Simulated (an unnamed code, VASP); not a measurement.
**Ba2Zn7F18 (P-1) in two plane-wave programs**

Aim: how closely do two programs agree when they are given the same cell, functional and k mesh? Of the first pair: The structure shown is the start of the unnamed-code relaxation below; VASP solves that cell, so the two are compared at the walk's first step.

Program: the unnamed code. Level of theory: plane waves, with VASP 6.6.1 beside it; PBEsol. Results are calculated unless marked as measured.

## Step 1: Starting point

The cell holds 27 atoms: 2 Ba, 7 Zn and 18 F. Its edges and angles: a = 7.029 Å, b = 7.306 Å, c = 7.504 Å, α = 94.2°, β = 93.0°, γ = 116.3°.

## Step 2: unnamed code: relaxation, PBEsol

The unnamed code runs on its PAW soft_1 files.

The two programs are compared at the cell with which this relaxation starts, whose forces are those of its first step.

File input.yaml:

```yaml
crystal:
  lattice:
    - [7.0287542, 0.0, 0.0]
    - [-3.2360619, 6.550114, 0.0]
    - [-0.3864753, -0.8063297, 7.4500649]
  atoms:
    - { symbol: Ba, position: [0.3148613, 0.68811846, 0.63155114] }
    - { symbol: Ba, position: [0.6851387, 0.31188154, 0.36844886] }
    - { symbol: Zn, position: [0.0, 0.0, 0.5] }
    - { symbol: Zn, position: [0.19172695, 0.87133336, 0.17942193] }
    - { symbol: Zn, position: [0.80827305, 0.12866664, 0.82057807] }
    - { symbol: Zn, position: [0.82071592, 0.61990144, 0.80649274] }
    - { symbol: Zn, position: [0.17928408, 0.38009856, 0.19350726] }
    - { symbol: Zn, position: [0.60903132, 0.73112192, 0.12288366] }
    - { symbol: Zn, position: [0.39096868, 0.26887808, 0.87711634] }
    - { symbol: F, position: [0.4796107, 0.56054845, 0.3232488] }
    - { symbol: F, position: [0.5203893, 0.43945155, 0.6767512] }
    - { symbol: F, position: [0.11077625, 0.77168558, 0.92513166] }
    - { symbol: F, position: [0.88922375, 0.22831442, 0.07486834] }
    - { symbol: F, position: [0.71636732, 0.98977582, 0.55633654] }
    - { symbol: F, position: [0.28363268, 0.01022418, 0.44366346] }
    - { symbol: F, position: [0.92123933, 0.71823094, 0.57131449] }
    - { symbol: F, position: [0.07876067, 0.28176906, 0.42868551] }
    - { symbol: F, position: [0.90695657, 0.87225429, 0.23737715] }
    - { symbol: F, position: [0.09304343, 0.12774571, 0.76262285] }
    - { symbol: F, position: [0.7015655, 0.82392866, 0.87829986] }
    - { symbol: F, position: [0.2984345, 0.17607134, 0.12170014] }
    - { symbol: F, position: [0.10194418, 0.60521377, 0.28497502] }
    - { symbol: F, position: [0.89805582, 0.39478623, 0.71502498] }
    - { symbol: F, position: [0.49885492, 0.9273457, 0.18482862] }
    - { symbol: F, position: [0.50114508, 0.0726543, 0.81517138] }
    - { symbol: F, position: [0.67993609, 0.48704613, 0.02703973] }
    - { symbol: F, position: [0.32006391, 0.51295387, 0.97296027] }
basis:
  ecutwfc: 420
  xc_grid: 2
hamiltonian:
  xc: pbesol
  pseudopotentials: { kind: paw, paw: { folder: soft_1 }, xc_functional: pbe }
kpoints:
  mp_grid: { grid: [5, 4, 4] }
scf:
  occupations: { method: fermi_dirac, width: 0.01 }
  max_iter: 150
output:
  forces: true
  stress: true
relax:
  f_tol: 0.01
  max_steps: 60
  cell: {}
checkpoint:
  write: "../pbesol.run"
  compress: false
  write_wavefunctions: false
  write_every: 100000
```

Run with:

```console
$ dft run input.yaml --threads 4 --pin off --max-ram 7536MiB --backend cpu --events-out ev --progress --plain --runs-dir out
```

Numbers of over 12 decimals in the logs are rounded to 6 here.

Log:

```text
Engine: dft, aarch64-unknown-linux-gnu
Pseudopotentials: kind: paw
Pseudopotential: Ba, paw, valence charge 10, recommended cutoff 420 eV (normal), soft_1/Ba.paw
Pseudopotential: Zn, paw, valence charge 12, recommended cutoff 420 eV (normal), soft_1/Zn.paw
Pseudopotential: F, paw, valence charge 7, recommended cutoff 420 eV (normal), soft_1/F.paw
Functional definition: PBEsol
  exchange = pbesol_x
  correlation = pbesol_c
Crystal: 27 atoms, lattice volume = 342.995 Å³
Basis set: ecut = 420 eV, 6709 PW (Γ), exchange–correlation on 96×100×108 points (8 copies of the dense FFT grid, shifted against one another)
Bands: 142, of which v1, the nominal top of the filled ones, is band 115 counted from 1 (114 counted from 0)
Symmetry: 2 space group operations
Space group: P-1 (ITA 2), of the structure as read, at distance tolerance 7.0e-5 Å
k-points: 42 of 80
Non-local potential: Ba, projectors of the file, l = 0: 3, l = 1: 2, l = 2: 2, l = 3: 2
Non-local potential: Zn, projectors of the file, l = 0: 2, l = 1: 2, l = 2: 3, l = 3: 1
Non-local potential: F, projectors of the file, l = 0: 2, l = 1: 2, l = 2: 1
PAW form: soft (Blöchl's): semilocal exchange-correlation on the pseudo side does not see the compensation charge
PAW frozen core: Ba, regenerated for the run's functional, and the local potential with it (the file was generated under x = pbe(κ = 0.804, μ = 0.219515), c = pbe(β = 0.066725))
PAW frozen core: Zn, regenerated for the run's functional, and the local potential with it (the file was generated under x = pbe(κ = 0.804, μ = 0.219515), c = pbe(β = 0.066725))
PAW frozen core: F, regenerated for the run's functional, and the local potential with it (the file was generated under x = pbe(κ = 0.804, μ = 0.219515), c = pbe(β = 0.066725))
PAW one-centre angular grid: Ba, 194 points (default); XC on 64 Gauss nodes
PAW one-centre angular grid: Zn, 590 points (default); XC on 64 Gauss nodes
PAW one-centre angular grid: F, 110 points (default); XC on 64 Gauss nodes
Initial density: superposition of atomic densities (chi_scale 0.1, normalization cell, long waves kept (reshape's long-wave potential 0.07 eV rms))
Initial wavefunctions: pseudopotential atomic-orbital guess
Functional: x = pbesol(κ = 0.804, μ = 0.123457), c = pbesol(β = 0.046)
SCF iter   1: F=—  HF=-49151.852035 eV  |F-HF|=—  |Δ(HF+E_count)|=         —  Δρ=1.93e-1  dr2=8.91e1  ethr=3.10e-3  ⟨swp⟩=8.6  Hψ=31086  notcnv=0  defer=274
preconditioner: auto → Resta (q_TF=auto, 2.552 Å⁻¹)  ε∞=5.7  [insulator: Δε(μ)=3.028 eV  Ē_g=14.058 eV  σ=0.010 eV  W_gap=1.00  n_scr=90 (ndim 8)  ℏωp=30.4 eV  f_vac=0.011  D(μ)=0.00/eV (n_scr^D=0)  ε∞_Penn≈5.7]
SCF iter   2: F=—  HF=-49125.083371 eV  |F-HF|=—  |Δ(HF+E_count)|=    2.68e1  Δρ=4.43e-2  dr2=6.42e0  ethr=3.10e-3  ⟨swp⟩=4.0  Hψ=15009  notcnv=0  defer=889
SCF iter   3: F=—  HF=-49122.498362 eV  |F-HF|=—  |Δ(HF+E_count)|=    2.59e0  Δρ=2.43e-2  dr2=3.04e0  ethr=2.79e-3  ⟨swp⟩=2.2  Hψ=10808  notcnv=0  defer=885
SCF iter   4: F=—  HF=-49121.756776 eV  |F-HF|=—  |Δ(HF+E_count)|=   7.42e-1  Δρ=9.63e-3  dr2=6.02e-1  ethr=1.32e-3  ⟨swp⟩=4.4  Hψ=10339  notcnv=0  defer=885
SCF iter   5: F=—  HF=-49121.624849 eV  |F-HF|=—  |Δ(HF+E_count)|=   1.32e-1  Δρ=7.12e-3  dr2=1.84e-1  ethr=2.62e-4  ⟨swp⟩=4.0  Hψ=11261  notcnv=0  defer=917
SCF iter   6: F=—  HF=-49121.555324 eV  |F-HF|=—  |Δ(HF+E_count)|=   6.95e-2  Δρ=2.15e-3  dr2=1.42e-2  ethr=8.02e-5  ⟨swp⟩=4.2  Hψ=10522  notcnv=0  defer=918
SCF iter   7: F=—  HF=-49121.556867 eV  |F-HF|=—  |Δ(HF+E_count)|=   1.54e-3  Δρ=7.09e-4  dr2=1.92e-3  ethr=6.19e-6  ⟨swp⟩=3.8  Hψ=9685  notcnv=0  defer=918
SCF iter   8: F=—  HF=-49121.556775 eV  |F-HF|=—  |Δ(HF+E_count)|=   9.20e-5  Δρ=4.46e-4  dr2=3.90e-4  ethr=8.36e-7  ⟨swp⟩=3.5  Hψ=10171  notcnv=0  defer=918
SCF iter   9: F=—  HF=-49121.556669 eV  |F-HF|=—  |Δ(HF+E_count)|=   1.06e-4  Δρ=7.80e-5  dr2=2.39e-5  ethr=1.70e-7  ⟨swp⟩=2.0  Hψ=9592  notcnv=0  defer=918
SCF iter  10: F=—  HF=-49121.556699 eV  |F-HF|=—  |Δ(HF+E_count)|=   3.04e-5  Δρ=6.25e-5  dr2=7.92e-6  ethr=1.04e-8  ⟨swp⟩=2.0  Hψ=10750  notcnv=0  defer=918
[...]
SCF 1 converged in 13 iterations: F = -49121.556698 eV  dr2 = 6.71e-8
  greatest PAW one-centre occupation: 0.996 electrons in one spin orbital (limit 2), on the Zn atom at site 2 (counted from 0), in its partial waves of l = 2
[...]
Crystal: 27 atoms, lattice volume = 340.547 Å³
Basis set: ecut = 420 eV, 6663 PW (Γ), exchange–correlation on 96×100×108 points (8 copies of the dense FFT grid, shifted against one another)
[...]
preconditioner: auto → Resta (q_TF=auto, 2.556 Å⁻¹)  ε∞=4.9  [insulator: Δε(μ)=4.136 eV  Ē_g=15.431 eV  σ=0.010 eV  W_gap=1.00  n_scr=90 (ndim 8)  ℏωp=30.5 eV  f_vac=0.066  D(μ)=0.00/eV (n_scr^D=0)  ε∞_Penn≈4.9]
[...]
SCF iter   3: F=—  HF=-49121.569036 eV  |F-HF|=—  |Δ(HF+E_count)|=   1.42e-5  Δρ=4.90e-5  dr2=5.67e-6  ethr=1.79e-8  ⟨swp⟩=3.0  Hψ=10565  notcnv=0  defer=22
SCF iter   4: F=—  HF=-49121.569062 eV  |F-HF|=—  |Δ(HF+E_count)|=   2.60e-5  Δρ=1.41e-5  dr2=7.35e-7  ethr=2.46e-9  ⟨swp⟩=2.8  Hψ=10241  notcnv=0  defer=17
[...]
SCF iter   2: F=—  HF=-49121.568561 eV  |F-HF|=—  |Δ(HF+E_count)|=   3.45e-5  Δρ=3.87e-6  dr2=8.91e-9  ethr=1.09e-11  ⟨swp⟩=4.1  Hψ=16361  notcnv=0  defer=138
SCF iter   3: F=—  HF=-49121.568562 eV  |F-HF|=—  |Δ(HF+E_count)|=   1.35e-7  Δρ=9.65e-7  dr2=1.53e-9  ethr=3.88e-12  ⟨swp⟩=2.0  Hψ=9743  notcnv=0  defer=137
SCF iter   4: F=-49121.568562 eV  HF=-49121.568562 eV  |F-HF|=1.02e-10  |Δ(HF+E_count)|=   2.97e-9  Δρ=2.34e-7  dr2=1.91e-10  ethr=1.00e-12  ⟨swp⟩=3.0  Hψ=23868  notcnv=0
SCF 9 converged in 4 iterations: F = -49121.568562 eV  dr2 = 1.91e-10
relax step   9: F+E_penalty+E_count = -49121.56856152 eV  Δ(F+E_penalty+E_count) = +5.005e-4 eV  max|allowed force component| = 1.792e-3 eV/Å  Δτ_max = 0.0000 Å  P = -0.002 GPa  Ω = 340.547 Å³  stress off target by 5.39e-3 GPa  SCF on the basis re-selected at this cell (its energy is not comparable with the rows above)  (4 SCF iters)
basis re-selected at this cell: Δ(F+E_penalty+E_count) = +5.005e-4 eV, ΔP = -0.001 GPa vs the last step (what re-selecting the basis moved, of the pressure what is left beyond the Pulay correction that the steps carried, after the strain that the cell walked since its last selection, with what the two solves' SCF thresholds leave and, on support functions, any second-order correction that the steps lacked; it is no m [...]
SCF converged after 4 iterations
Free energy (F): -49121.568562 eV
Harris-Foulkes:  -49121.568562 eV  (|F-HF|=1.02e-10)
Internal energy: -49121.568562 eV  (E = F + TS)
E sigma→0 (E₀):  -49121.568562 eV
Fermi energy:    6.473572 eV
--- Per-component energies (eV) ---
  E_band       = -426.117477
  E_kinetic    = 4888.474090
  E_local      = -25967.075013  (includes V_loc(G=0)·N_el)
  E_nonlocal   = 7577.899005
  E_hartree    = 9911.802773
  E_xc         = -2293.106375
  E_vxc        = -2365.817266  (∫ρ·V_xc dr)
  E_paw        = -26839.636984  (= ΣΔE_a)
  E_vpaw       = -4383.214986  (= ΣTr[D̂ρ^β])
  E_aug_tail   = 0.010555  (compensation charges beyond the density's cutoff)
  E_ewald      = -16406.584946
  E_core_change = 6.648334  (= ΣΔE_core)
  E_smearing   = -0.000000  (= −TS)
  E_closure    = -0.000000  (closes the sum)
  Σ components = -49121.568562   (vs F -49121.568562, Δ=0.00e0)
--- Forces (eV/Å), atoms counted from 1 ---
  atom   1  Ba    -0.00070117    -0.00026521    -0.00051109
  atom   2  Ba     0.00070117     0.00026521     0.00051109
  atom   3  Zn     0.00000000     0.00000000     0.00000000
  atom   4  Zn     0.00108800     0.00002135     0.00112430
  atom   5  Zn    -0.00108800    -0.00002135    -0.00112430
  atom   6  Zn     0.00029894    -0.00011178    -0.00179197
  atom   7  Zn    -0.00029894     0.00011178     0.00179197
  atom   8  Zn    -0.00123983    -0.00003998     0.00032972
  atom   9  Zn     0.00123983     0.00003998    -0.00032972
  atom  10  F      0.00012835     0.00024780     0.00019461
  atom  11  F     -0.00012835    -0.00024780    -0.00019461
  atom  12  F     -0.00078622     0.00007142    -0.00039657
  atom  13  F      0.00078622    -0.00007142     0.00039657
  atom  14  F     -0.00002183     0.00006801     0.00025537
  atom  15  F      0.00002183    -0.00006801    -0.00025537
  atom  16  F     -0.00010510    -0.00052033     0.00002037
  atom  17  F      0.00010510     0.00052033    -0.00002037
  atom  18  F      0.00074841     0.00086909     0.00027136
  atom  19  F     -0.00074841    -0.00086909    -0.00027136
  atom  20  F      0.00137389    -0.00027215     0.00067814
  atom  21  F     -0.00137389     0.00027215    -0.00067814
  atom  22  F     -0.00060832    -0.00149136    -0.00073378
  atom  23  F      0.00060832     0.00149136     0.00073378
  atom  24  F      0.00022591    -0.00035091    -0.00010651
  atom  25  F     -0.00022591     0.00035091     0.00010651
  atom  26  F      0.00136359     0.00002999     0.00071573
  atom  27  F     -0.00136359    -0.00002999    -0.00071573
  max |Σ_I F_I| component: 0.00e0 eV/Å
--- Stress (GPa, compression-positive) ---
       -0.003368       0.000947       0.002142
        0.000947       0.000679      -0.000991
        0.002142      -0.000990      -0.002428
  P = ⅓ Tr σ = -0.0017 GPa (-0.017 kbar)
--- Relaxed structure (7 steps of the walk, 6 accepted, 2 SCFs on fresh bases) ---
  F+E_penalty+E_count = -49121.56856152 eV   max|allowed force component| = 1.792e-3 eV/Å   (the final SCF, on the basis selected at the relaxed cell)
  cell:  # Å, volume = 340.5473 Å³
    - [6.995948, -0.00273548, -0.00957752]
    - [-3.223507, 6.551109, -0.00536378]
    - [-0.394509, -0.817263, 7.433657]
  atoms:
    - { symbol: Ba, position: [0.315123, 0.690518, 0.630625] }
    - { symbol: Ba, position: [0.684877, 0.309482, 0.369375] }
    - { symbol: Zn, position: [0.0, -6.938893903907228e-18, 0.5] }
    - { symbol: Zn, position: [0.191971, 0.870680, 0.179448] }
    - { symbol: Zn, position: [0.808029, 0.129320, 0.820552] }
    - { symbol: Zn, position: [0.820667, 0.620559, 0.805275] }
    - { symbol: Zn, position: [0.179333, 0.379441, 0.194725] }
    - { symbol: Zn, position: [0.607793, 0.729106, 0.122767] }
    - { symbol: Zn, position: [0.392207, 0.270894, 0.877233] }
    - { symbol: F, position: [0.481163, 0.559318, 0.324410] }
    - { symbol: F, position: [0.518837, 0.440682, 0.675590] }
    - { symbol: F, position: [0.112438, 0.771697, 0.924094] }
    - { symbol: F, position: [0.887562, 0.228303, 0.075906] }
    - { symbol: F, position: [0.714702, 0.989610, 0.555808] }
    - { symbol: F, position: [0.285298, 0.010390, 0.444192] }
    - { symbol: F, position: [0.922639, 0.716948, 0.569723] }
    - { symbol: F, position: [0.077361, 0.283052, 0.430277] }
    - { symbol: F, position: [0.908392, 0.874657, 0.236613] }
    - { symbol: F, position: [0.091608, 0.125343, 0.763387] }
    - { symbol: F, position: [0.698013, 0.822767, 0.876756] }
    - { symbol: F, position: [0.301987, 0.177233, 0.123244] }
    - { symbol: F, position: [0.102650, 0.605213, 0.286512] }
    - { symbol: F, position: [0.897350, 0.394787, 0.713488] }
    - { symbol: F, position: [0.501089, 0.928359, 0.186416] }
    - { symbol: F, position: [0.498911, 0.071641, 0.813584] }
    - { symbol: F, position: [0.681692, 0.488510, 0.027179] }
    - { symbol: F, position: [0.318308, 0.511490, 0.972821] }
```

Elapsed: 6.4 min, on 4 threads of Arm Neoverse V1, shared host; peak memory 2.2 GiB.

The column dr2 measures how far the density is from self-consistency, as an energy; F and HF (Harris–Foulkes) agree once it is small.

[end of part 1 of 3]

[Lines on the potential files, build, host, timing and source positions are cut from VASP's logs without a mark.]

[Logs are printed without paths, hosts, clocks, repeated set-up lines and the standing remarks that a program may print on its own settings, such as how far it seeks lower states.]

[Hosts, paths, dates, database ids (printed as entryN), source tags and the programs' standing remarks are cut or masked in the printed files.]

[VASP runs that did not converge can be left out without a line of their own.]
